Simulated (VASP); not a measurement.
# In2Bi (Fmmm) in VASP: single point with PBEsol

Aim: the single point of In2Bi with PBEsol.

Everything below comes from runs of VASP 6.6.1. Logs are shortened: lines on timing, memory, paths and dates and some standing lists are left out, and cuts for length are marked.

## 1. The cell of the first run

It takes space group Fmmm (No. 69, orthorhombic). The conventional cell has a = 4.460 Å, b = 5.237 Å, c = 14.779 Å, α = 90.00°, β = 90.00°, γ = 90.00°. In (site symmetry mm2) has 10 In at 3.24 to 4.46 Å and 4 Bi at 3.36 to 3.63 Å within 4.5 Å. Within 4.5 Å of Bi (site symmetry mmm) lie 8 In at 3.36 to 3.63 Å and 6 Bi at 3.44 to 4.46 Å.

## 2. Single point, PBEsol

Contents of INCAR:

```
SYSTEM = In2Bi
ALGO = Normal
EDIFF = 1E-7
ENCUT = 520
GGA = PS
ISIF = 2
ISMEAR = -1
LASPH = .TRUE.
LCHARG = .TRUE.
LELF = .TRUE.
LREAL = .FALSE.
LVHAR = .TRUE.
LWAVE = .FALSE.
NBANDS = 28
NELM = 100
PREC = Accurate
SIGMA = 0.1
```

Contents of KPOINTS:

```
k-points
0
G
  9 9 9
  0 0 0
```

Contents of POSCAR:

```
In2Bi
1.0
    0.0000000000      2.6184700000      7.3897100000
    2.2301200000      0.0000000000      7.3897100000
    2.2301200000      2.6184700000      0.0000000000
In Bi
2 1
Direct
    0.3297000000      0.3297000000      0.6703000000
    0.6703000000      0.6703000000      0.3297000000
    0.0000000000      0.0000000000      0.0000000000
```

Potentials or basis: VASP PAW PBE potentials, release 64 (In_d, Bi_d).

Launch:

```console
cat potpaw_PBE.64/In_d/POTCAR potpaw_PBE.64/Bi_d/POTCAR > POTCAR
mpirun -np 1 vasp_std > vasp.out
```

OUTCAR:

```text
SYSTEM = In2Bi
   EDIFF = 1E-7
   ENCUT = 520
   GGA = PS
   ISIF = 2
   ISMEAR = -1
   LASPH = .TRUE.
   LREAL = .FALSE.
   NELM = 100
   PREC = Accurate

 ion  position               nearest neighbor table
   1  0.330  0.330  0.670-   2 3.24   2 3.24   3 3.36   3 3.36   2 3.52   2 3.52   3 3.63   3 3.63

   2  0.670  0.670  0.330-   1 3.24   1 3.24   3 3.36   3 3.36   1 3.52   1 3.52   3 3.63   3 3.63

   3  0.000  0.000  0.000-   2 3.36   2 3.36   1 3.36   1 3.36   1 3.63   2 3.63   2 3.63   1 3.63

  LATTYP: Found a face centered orthorhombic cell.
 ALAT       =     4.4602400000
 B/A-ratio  =     1.1741386114
 C/A-ratio  =     3.3135929905

  Lattice vectors:

 A1 = (   0.0000000000,   2.6184700000,   7.3897100000)
 A2 = (   2.2301200000,   0.0000000000,   7.3897100000)
 A3 = (   2.2301200000,   2.6184700000,   0.0000000000)

Analysis of symmetry for initial positions (statically):
=====================================================================
 Subroutine PRICEL returns:
 Original cell was already a primitive cell.

 Routine SETGRP: Setting up the symmetry group for a
 face centered orthorhombic supercell.

 Subroutine GETGRP returns: Found  8 space group operations
 (whereof  8 operations were pure point group operations)
 out of a pool of  8 trial point group operations.

The static configuration has the point symmetry D_2h.

Analysis of symmetry for dynamics (positions and initial velocities):
=====================================================================
 Subroutine PRICEL returns:
 Original cell was already a primitive cell.

 Routine SETGRP: Setting up the symmetry group for a
 face centered orthorhombic supercell.

 Subroutine GETGRP returns: Found  8 space group operations
 (whereof  8 operations were pure point group operations)
 out of a pool of  8 trial point group operations.

The dynamic configuration has the point symmetry D_2h.

 Subroutine INISYM returns: Found  8 space group operations
 (whereof  8 operations are pure point group operations),
 and found     1 'primitive' translations

----------------------------------------------------------------------------------------

                                     Primitive cell

  volume of cell :      86.3045

  direct lattice vectors                    reciprocal lattice vectors
     0.000000000  2.618470000  7.389710000    -0.224203182  0.190951204  0.067661654
[... 86 lines left out ...]
   ENCUT  =  520.0 eV  38.22 Ry    6.18 a.u.  14.58 14.35  6.40*2*pi/ulx,y,z
   NELM   =    100;   NELMIN=  2; NELMDL= -5     # of ELM steps
   EDIFF  = 0.1E-06   stopping-criterion for ELM
   LREAL  =      F    real-space projection
   EDIFFG = 0.1E-05   stopping-criterion for IOM
   NSW    =      0    number of steps for IOM
   IBRION =     -1    ionic relax: 0-MD 1-quasi-New 2-CG
   NFREE  =      0    steps in history (QN), initial steepest desc. (CG)
   ISIF   =      2    stress and relaxation
   ISYM   =      2    0-nonsym 1-usesym 2-fastsym
   POTIM  = 0.5000    time-step for ionic-motion
   TEBEG  =    0.0;   TEEND  =   0.0 temperature during run
   PSTRESS=    0.0 pullay stress
   NELECT =      41.0000    total number of electrons
   NUPDOWN=      -1.0000    fix difference up-down
   EMIN   =  10.00;   EMAX   =-10.00  energy-range for DOS
   EFERMI =   0.00;   METHOD = LEGACY
   ISMEAR =    -1;   SIGMA  =   0.10  broadening in eV -4-tet -1-fermi 0-gaus
   EFERMI_NEDOS =   21; number of points for ismear=-14 and -15
   IALGO  =     38    algorithm
   IMIX   =      4    mixing-type and parameters
     AMIX     =   0.40;   BMIX     =  1.00
     AMIX_MAG =   1.60;   BMIX_MAG =  1.00
  volume/ion in A,a.u.               =      28.77       194.14
  Fermi-wavevector in a.u.,A,eV,Ry     =   1.277394  2.413926 22.201126  1.631737
  Thomas-Fermi vector in A             =   2.409997
   LORBIT       =      0    0 simple, 1 ext, 2 COOP (PROOUT), +10 PAW based schemes
   GGA     = PS    functional components
   LHFCALC =     F    Hartree Fock is set to
   AEXX    =    0.0000 exact exchange contribution
   IVDW    =     0    specifies the selected vdW correction
   LEPSILON=     F    determine dielectric tensor
   LRPA    =     F    only Hartree local field effects (RPA)
 non-spin polarized calculation
  energy-cutoff  :      520.00
  volume of cell :       86.30
 maximum number of plane-waves:      2367
   NGX = 29   NGY = 29   NGZ = 13

 number of electron      40.9999995 magnetization

 Free energy of the ion-electron system (eV)
  ---------------------------------------------------
  ext. energy  EPLUGINS =         0.00000000
  ---------------------------------------------------
  free energy    TOTEN  =       -10.24934541 eV

  energy without entropy =      -10.20805464  energy(sigma->0) =      -10.22870002

 E-fermi :   7.1500     XC(G=0): -10.2490

 val. band max:        7.1461440308   @ k =   0.4444   0.0000   0.4444
 cond. band min:       7.1578961774   @ k =  -0.4444   0.1111   0.4444
 fundamental gap:      0.0117521466
 Fermi energy:         7.1499842578

 k-point     1 :       0.0000    0.0000    0.0000
  band No.  band energies     occupation
      1     -15.7672      2.00000
      2     -15.6741      2.00000
      3     -15.6018      2.00000
      4     -15.6001      2.00000
      5     -15.5897      2.00000
      6      -7.4970      2.00000
[... 733 lines left out ...]
     27      14.1087      0.00000
     28      14.3051      0.00000

 [... further k-points ...]

------------------------ aborting loop because EDIFF is reached ----------------------------------------

  FORCE on cell =-STRESS in cart. coord.  units (eV):
  Direction    XX          YY          ZZ          XY          YZ          ZX
  --------------------------------------------------------------------------------------
  -------------------------------------------------------------------------------------
  Total       -0.7919526     -0.9741448     -0.8772689     -0.0000000      0.0000000      0.0000000
  in kB      -14.7020045    -18.0842663    -16.2858365     -0.0000000      0.0000000      0.0000000
  external PRESSURE =     -16.3573691 kB  Pullay stress =       0.0000000 kB

 VOLUME and BASIS-vectors are now :
 -----------------------------------------------------------------------------
  energy-cutoff  :      520.00
  volume of cell :       86.30
      direct lattice vectors                 reciprocal lattice vectors
     0.000000000  2.618470000  7.389710000    -0.224203182  0.190951204  0.067661654
     2.230120000  0.000000000  7.389710000     0.224203182 -0.190951204  0.067661654
     2.230120000  2.618470000  0.000000000     0.224203182  0.190951204 -0.067661654

 POSITION                                       TOTAL-FORCE (eV/Angst)
 -----------------------------------------------------------------------------------
      2.23012      2.61847      4.87277         0.000000      0.000000      0.062338
      2.23012      2.61847      9.90665         0.000000      0.000000     -0.062338
      0.00000      0.00000      0.00000         0.000000      0.000000      0.000000
 -----------------------------------------------------------------------------------
    total drift:                                0.000000      0.000000      0.000000

  FREE ENERGIE OF THE ION-ELECTRON SYSTEM (eV)
  ---------------------------------------------------
  free  energy   TOTEN  =       -10.2493454105 eV

  energy  without entropy=      -10.2080546393  energy(sigma->0) =      -10.22870002
```

Run time: 5.7 min. Hardware: 1 thread of Intel Xeon Platinum 8488C (Sapphire Rapids), shared host; peak memory 0.49 GiB.

Results:

- Free energy: -10.2493 eV
- Pressure: -1.6 GPa
- Largest force: 0.062 eV/Å
- Band gap on the k mesh: zero (an odd number of electrons rules out a gap without spin polarisation)

Forces on the atoms (eV/Å):
```
In   0.000  0.000  0.062
In   0.000  0.000 -0.062
Bi   0.000  0.000  0.000
```

Caveat: the PAW data sets were made with another functional, which shifts forces and pressure a little; spin-orbit coupling is left out, which moves the levels of the heavy elements.
